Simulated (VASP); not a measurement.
# CoPd3 (Pm-3m) in VASP: notebook

Runs on CoPd3. Level: PBEsol. Tasks: single point.

Program: VASP 6.6.1. These are calculated values, not measurements. Logs are shortened: lines on timing, memory, paths and dates and some standing lists are left out, and cuts for length are marked.

### 1 The cell of the first run

It takes space group Pm-3m (No. 221, cubic). Conventional cell: a = 3.772 Å, b = 3.772 Å, c = 3.772 Å, α = 90.00°, β = 90.00°, γ = 90.00°. Co (site symmetry m-3m) has 12 Pd at 2.67 Å within 3.5 Å. Within 3.5 Å of Pd (site symmetry 4/mmm) lie 4 Co at 2.67 Å and 8 Pd at 2.67 Å.

### 2 Single point, PBEsol, collinear spin, ferromagnetic start

The input, INCAR:

```
  PREC = Accurate
  ENCUT = 520
  EDIFF = 1E-6
  ISMEAR = -1
  SIGMA = 0.1
  LREAL = F
  LASPH = T
  NELM = 150
  ALGO = Normal
  ISIF = 2
  LWAVE = F
  LCHARG = F
  ISPIN = 2
  MAGMOM = 3.2 0 0 0
  LORBIT = 11
  LMAXMIX = 4
  GGA = PS
  NBANDS = 32
```

The input, KPOINTS:

```
regular mesh
0
Gamma
  7 7 7
```

The input, POSCAR:

```
CoPd3
1.0
    3.7717289507      0.0000000000      0.0000000000
    0.0000000000      3.7717289507      0.0000000000
    0.0000000000      0.0000000000      3.7717289507
Co Pd
1 3
Direct
    0.0000000000      0.0000000000      0.0000000000
    0.0000000000      0.5000000000      0.5000000000
    0.5000000000      0.0000000000      0.5000000000
    0.5000000000      0.5000000000      0.0000000000
```

Potentials or basis: VASP PAW PBE potentials, release 64 (Co, Pd).

Command:

```sh
$ cat potpaw_PBE.64/Co/POTCAR potpaw_PBE.64/Pd/POTCAR > POTCAR
$ mpirun -np 1 vasp_std > vasp.out
```

OUTCAR:

```text
PREC = Accurate
   ENCUT = 520
   EDIFF = 1E-6
   ISMEAR = -1
   LREAL = F
   LASPH = T
   NELM = 150
   ISIF = 2
   ISPIN = 2
   LORBIT = 11
   GGA = PS

 ion  position               nearest neighbor table
   1  0.000  0.000  0.000-   2 2.67   3 2.67   4 2.67   2 2.67   3 2.67   2 2.67   4 2.67   2 2.67
                             3 2.67   4 2.67   3 2.67   4 2.67
   2  0.000  0.500  0.500-   1 2.67   3 2.67   4 2.67   1 2.67   4 2.67   1 2.67   3 2.67   1 2.67
                             3 2.67   4 2.67   4 2.67   3 2.67
   3  0.500  0.000  0.500-   1 2.67   2 2.67   4 2.67   1 2.67   4 2.67   2 2.67   4 2.67   4 2.67
                             1 2.67   2 2.67   1 2.67   2 2.67
   4  0.500  0.500  0.000-   1 2.67   2 2.67   3 2.67   2 2.67   3 2.67   1 2.67   3 2.67   3 2.67
                             1 2.67   2 2.67   2 2.67   1 2.67

  LATTYP: Found a simple cubic cell.
 ALAT       =     3.7717289507

  Lattice vectors:

 A1 = (   3.7717289507,   0.0000000000,   0.0000000000)
 A2 = (   0.0000000000,   3.7717289507,   0.0000000000)
 A3 = (   0.0000000000,   0.0000000000,   3.7717289507)

Analysis of symmetry for initial positions (statically):
=====================================================================
 Subroutine PRICEL returns:
 Original cell was already a primitive cell.

 Routine SETGRP: Setting up the symmetry group for a
 simple cubic supercell.

 Subroutine GETGRP returns: Found 48 space group operations
 (whereof 48 operations were pure point group operations)
 out of a pool of 48 trial point group operations.

The static configuration has the point symmetry O_h .

Analysis of symmetry for dynamics (positions and initial velocities):
=====================================================================
 Subroutine PRICEL returns:
 Original cell was already a primitive cell.

 Routine SETGRP: Setting up the symmetry group for a
 simple cubic supercell.

 Subroutine GETGRP returns: Found 48 space group operations
 (whereof 48 operations were pure point group operations)
 out of a pool of 48 trial point group operations.

The dynamic configuration has the point symmetry O_h .

Analysis of structural, dynamic, and magnetic symmetry:
=====================================================================
 Subroutine PRICEL returns:
 Original cell was already a primitive cell.

 Routine SETGRP: Setting up the symmetry group for a
 simple cubic supercell.

 Subroutine GETGRP returns: Found 48 space group operations
 (whereof 48 operations were pure point group operations)
 out of a pool of 48 trial point group operations.

[... 127 lines left out ...]
   IVDW    =     0    specifies the selected vdW correction
   LEPSILON=     F    determine dielectric tensor
   LRPA    =     F    only Hartree local field effects (RPA)
 spin polarized calculation
  energy-cutoff  :      520.00
  volume of cell :       53.66
 maximum number of plane-waves:      1457
   NGX = 15   NGY = 15   NGZ = 15

 number of electron      38.9999976 magnetization       2.8748279

 Free energy of the ion-electron system (eV)
  ---------------------------------------------------
  ext. energy  EPLUGINS =         0.00000000
  ---------------------------------------------------
  free energy    TOTEN  =       -25.48559625 eV

  energy without entropy =      -25.29781901  energy(sigma->0) =      -25.39170763

 E-fermi :  10.4811     XC(G=0): -13.5867

 val. band max:       10.4563962357   @ k =   0.0000   0.0000   0.0000
 cond. band min:      10.4831713855   @ k =   0.4286   0.2857   0.2857
 fundamental gap:      0.0267751498
 Fermi energy:        10.4810810746

 spin component 1

 k-point     1 :       0.0000    0.0000    0.0000
  band No.  band energies     occupation
      1       2.3453      1.00000
      2       4.0090      1.00000
      3       4.7442      1.00000
      4       4.7442      1.00000
      5       4.8022      1.00000
      6       4.8022      1.00000
[... 669 lines left out ...]
     30      27.6919      0.00000
     31      27.6919      0.00000
 Fermi energy:        10.4810810746

 spin component 2

 k-point     1 :       0.0000    0.0000    0.0000
  band No.  band energies     occupation
      1       2.4019      1.00000
      2       4.1518      1.00000
      3       5.0764      1.00000
      4       5.0764      1.00000
      5       5.1161      1.00000
      6       5.1161      1.00000
[... 669 lines left out ...]
     30      27.6809      0.00000
     31      27.6809      0.00000
 [bands above 31 left out]

------------------------ aborting loop because EDIFF is reached ----------------------------------------

  FORCE on cell =-STRESS in cart. coord.  units (eV):
  Direction    XX          YY          ZZ          XY          YZ          ZX
  --------------------------------------------------------------------------------------
  -------------------------------------------------------------------------------------
  Total        1.5262039      1.5262039      1.5262039      0.0000000      0.0000000     -0.0000000
  in kB       45.5723805     45.5723805     45.5723805      0.0000000      0.0000000     -0.0000000
  external PRESSURE =      45.5723805 kB  Pullay stress =       0.0000000 kB

 VOLUME and BASIS-vectors are now :
 -----------------------------------------------------------------------------
  energy-cutoff  :      520.00
  volume of cell :       53.66
      direct lattice vectors                 reciprocal lattice vectors
     3.771728951  0.000000000  0.000000000     0.265130399  0.000000000  0.000000000
     0.000000000  3.771728951  0.000000000     0.000000000  0.265130399  0.000000000
     0.000000000  0.000000000  3.771728951     0.000000000  0.000000000  0.265130399

 POSITION                                       TOTAL-FORCE (eV/Angst)
 -----------------------------------------------------------------------------------
      0.00000      0.00000      0.00000         0.000000      0.000000      0.000000
      0.00000      1.88586      1.88586         0.000000      0.000000      0.000000
      1.88586      0.00000      1.88586         0.000000      0.000000      0.000000
      1.88586      1.88586      0.00000         0.000000      0.000000      0.000000
 -----------------------------------------------------------------------------------
    total drift:                                0.000000      0.000000      0.000000

  FREE ENERGIE OF THE ION-ELECTRON SYSTEM (eV)
  ---------------------------------------------------
  free  energy   TOTEN  =       -25.4855962458 eV

  energy  without entropy=      -25.2978190070  energy(sigma->0) =      -25.39170763

 total charge

# of ion       s       p       d       tot
------------------------------------------
    1        0.422   0.404   7.170   7.996
    2        0.532   0.581   8.498   9.611
    3        0.532   0.581   8.498   9.611
    4        0.532   0.581   8.498   9.611
--------------------------------------------------
tot          2.017   2.147  32.665  36.829

 magnetization (x)

# of ion       s       p       d       tot
------------------------------------------
    1        0.003   0.005   1.962   1.970
    2       -0.010  -0.030   0.337   0.297
    3       -0.010  -0.030   0.337   0.297
    4       -0.010  -0.030   0.337   0.297
--------------------------------------------------
tot         -0.027  -0.086   2.974   2.861
```

OSZICAR:

```text
N       E                     dE             d eps       ncg     rms          rms(c)
DAV:   1     0.277476999584E+03    0.27748E+03   -0.17951E+04  2592   0.131E+03
DAV:   2    -0.174793458701E+02   -0.29496E+03   -0.27427E+03  2696   0.313E+02
[... 10 lines left out ...]
DAV:  13    -0.254870871703E+02   -0.41710E-03   -0.25109E-03  3056   0.475E-01    0.675E-01
DAV:  14    -0.254855991021E+02    0.14881E-02   -0.27043E-03  3008   0.758E-01    0.996E-02
DAV:  15    -0.254856019753E+02   -0.28733E-05   -0.10142E-04  3200   0.569E-02    0.558E-02
DAV:  16    -0.254855997853E+02    0.21900E-05   -0.40976E-06  2624   0.190E-02    0.361E-02
DAV:  17    -0.254855975844E+02    0.22009E-05   -0.19779E-06  1560   0.156E-02    0.193E-02
DAV:  18    -0.254855962812E+02    0.13031E-05   -0.24021E-06  1528   0.244E-02    0.320E-03
DAV:  19    -0.254855962458E+02    0.35379E-07   -0.39392E-07  1384   0.754E-03
   1 F= -.25485596E+02 E0= -.25391708E+02  d E =-.187777E+00  mag=     2.8748
```

It took 2.1 min on 1 thread of Intel Xeon 8259CL, shared host; peak memory 0.2 GiB.

What came out:

| Item | Value |
| --- | --- |
| Free energy | -25.4856 eV |
| Pressure | 4.6 GPa |
| Net moment | 2.87 μB per cell |
| Site moments | Co +1.97; Pd +0.30 μB |
| Valence electrons inside the program's atomic spheres | Co 8.00; Pd 9.61 |

Caveat: the cell stands under pressure; the PAW data sets were made with another functional, which shifts forces and pressure a little.

### 3 Single point, PBEsol, collinear spin, ferromagnetic start

This run uses another cell than the first one, of 13.60 Å³/atom.

The input, INCAR:

```
PREC     = Accurate       # precision mode
ENCUT    = 520            # plane-wave cutoff, eV
EDIFF    = 1E-6           # SCF threshold, eV
ISMEAR   = -1             # smearing method
SIGMA    = 0.1            # smearing width, eV
LREAL    = False          # projectors in reciprocal space
LASPH    = True           # aspherical terms in the spheres
NELM     = 150            # most SCF steps
ALGO     = Normal         # electronic algorithm
ISIF     = 2              # what is computed and relaxed
LWAVE    = False          # write WAVECAR
LCHARG   = False          # write CHGCAR
ISPIN    = 2              # spin polarisation
MAGMOM   = 3.2 0 0 0      # initial moments
LORBIT   = 11             # projections on sites
LMAXMIX  = 4              # l up to which the mixer works
GGA      = PS             # functional
NBANDS   = 32             # bands
```

The input, KPOINTS:

```
Automatic mesh
0
Gamma
  7 7 7
```

The input, POSCAR:

```
CoPd3
1.0
    3.7888001679      0.0000000000      0.0000000000
    0.0000000000      3.7888001679      0.0000000000
    0.0000000000      0.0000000000      3.7888001679
Co Pd
1 3
Direct
    0.0000000000      0.0000000000      0.0000000000
    0.0000000000      0.5000000000      0.5000000000
    0.5000000000      0.0000000000      0.5000000000
    0.5000000000      0.5000000000      0.0000000000
```

Potentials or basis: VASP PAW PBE potentials, release 64 (Co, Pd).

Command:

```sh
$ cat potpaw_PBE.64/Co/POTCAR potpaw_PBE.64/Pd/POTCAR > POTCAR
$ mpirun -np 1 vasp_std > vasp.out
```

Wall time 1.9 min (1 thread of Intel Xeon 8259CL, shared host); peak memory 0.2 GiB.

The run converged. Its results:

| Quantity | Value |
| --- | --- |
| Free energy | -25.4998 eV |
| Pressure | 1.9 GPa |
| Net moment | 2.89 μB per cell |
| Site moments | Co +1.98; Pd +0.30 μB |
| Valence electrons inside the program's atomic spheres | Co 7.97; Pd 9.58 |

Levels at points of the mesh, in eV from the Fermi level:
Spin up:
```
           k point  band 18  band 19  band 20  band 21  band 22  band 23  band 24  band 25
(0.00, 0.00, 0.00)    -0.27     0.10     0.10     0.10     2.74     2.74     2.74    10.14
```
Spin down:
```
           k point  band 16  band 17  band 18  band 19  band 20  band 21
(0.00, 0.00, 0.00)     0.39     0.45     0.45     0.79     0.79     0.79
```

Caveat: the PAW data sets were made with another functional, which shifts forces and pressure a little.

### 4 Single point, PBEsol, collinear spin, ferromagnetic start

This run uses another cell than the first one, of 13.73 Å³/atom.

The input, INCAR:

```
SYSTEM = CoPd3
ALGO = Normal ; EDIFF = 1E-6
ENCUT = 520 ; GGA = PS
ISIF = 2 ; ISMEAR = -1
ISPIN = 2 ; LASPH = .TRUE.
LCHARG = .FALSE. ; LMAXMIX = 4
LORBIT = 11 ; LREAL = .FALSE.
LWAVE = .FALSE. ; MAGMOM = 3.2 0 0 0
NBANDS = 32 ; NELM = 150
PREC = Accurate ; SIGMA = 0.1
```

The input, KPOINTS:

```
k-points
0
G
  7 7 7
  0 0 0
```

The input, POSCAR:

```
CoPd3
1.0
    3.8009037726      0.0000000000      0.0000000000
    0.0000000000      3.8009037726      0.0000000000
    0.0000000000      0.0000000000      3.8009037726
Co Pd
1 3
Direct
    0.0000000000      0.0000000000      0.0000000000
    0.0000000000      0.5000000000      0.5000000000
    0.5000000000      0.0000000000      0.5000000000
    0.5000000000      0.5000000000      0.0000000000
```

Command:

```sh
$ cat potpaw_PBE.64/Co/POTCAR potpaw_PBE.64/Pd/POTCAR > POTCAR
$ mpirun -np 1 vasp_std > vasp.out
```

It took 1.8 min on 1 thread of Intel Xeon 8259CL, shared host; peak memory 0.2 GiB.

It converged, with:

- Free energy: -25.5019 eV
- Pressure: -0.1 GPa
- Net moment: 2.90 μB per cell
- Site moments: Co +1.99; Pd +0.30 μB
- Valence electrons inside the program's atomic spheres: Co 7.96; Pd 9.56

Levels at points of the mesh, in eV from the Fermi level:
Spin up:
```csv
k point,band 17,band 18,band 19,band 20,band 21,band 22,band 23,band 24,band 25,band 26
"(0.00, 0.00, 0.00)",-0.72,-0.27,0.10,0.10,0.10,2.74,2.74,2.74,10.03,10.27
```
Spin down:
| k point | band 14 | band 15 | band 16 | band 17 | band 18 | band 19 | band 20 | band 21 | band 22 | band 23 |
| --- | --- | --- | --- | --- | --- | --- | --- | --- | --- | --- |
| (0.00, 0.00, 0.00) | 0.38 | 0.38 | 0.38 | 0.44 | 0.44 | 0.78 | 0.78 | 0.78 | 2.80 | 2.80 |

Caveat: the PAW data sets were made with another functional, which shifts forces and pressure a little.

### 5 The runs side by side

| cell | gap on the mesh (eV) | pressure (GPa) | moment (μB) |
| --- | --- | --- | --- |
| a = 3.772 Å, 4 atoms | none | 4.6 | 2.87 |
| a = 3.789 Å, 4 atoms | none | 1.9 | 2.89 |
| a = 3.801 Å, 4 atoms | none | -0.1 | 2.90 |

Alike in all rows: task single point; level PBEsol; potentials or basis VASP PAW PBE potentials, release 64 (Co, Pd); spin collinear, ferromagnetic start; k mesh 7 × 7 × 7; cutoff (eV) 520; smearing fermi-dirac 0.1 eV.

Caveats: the PAW data sets were made with another functional, which shifts forces and pressure a little; the cell stands under pressure (at least some runs).

Total energies depend on the potentials used, so only differences within one code and one set of settings carry meaning.
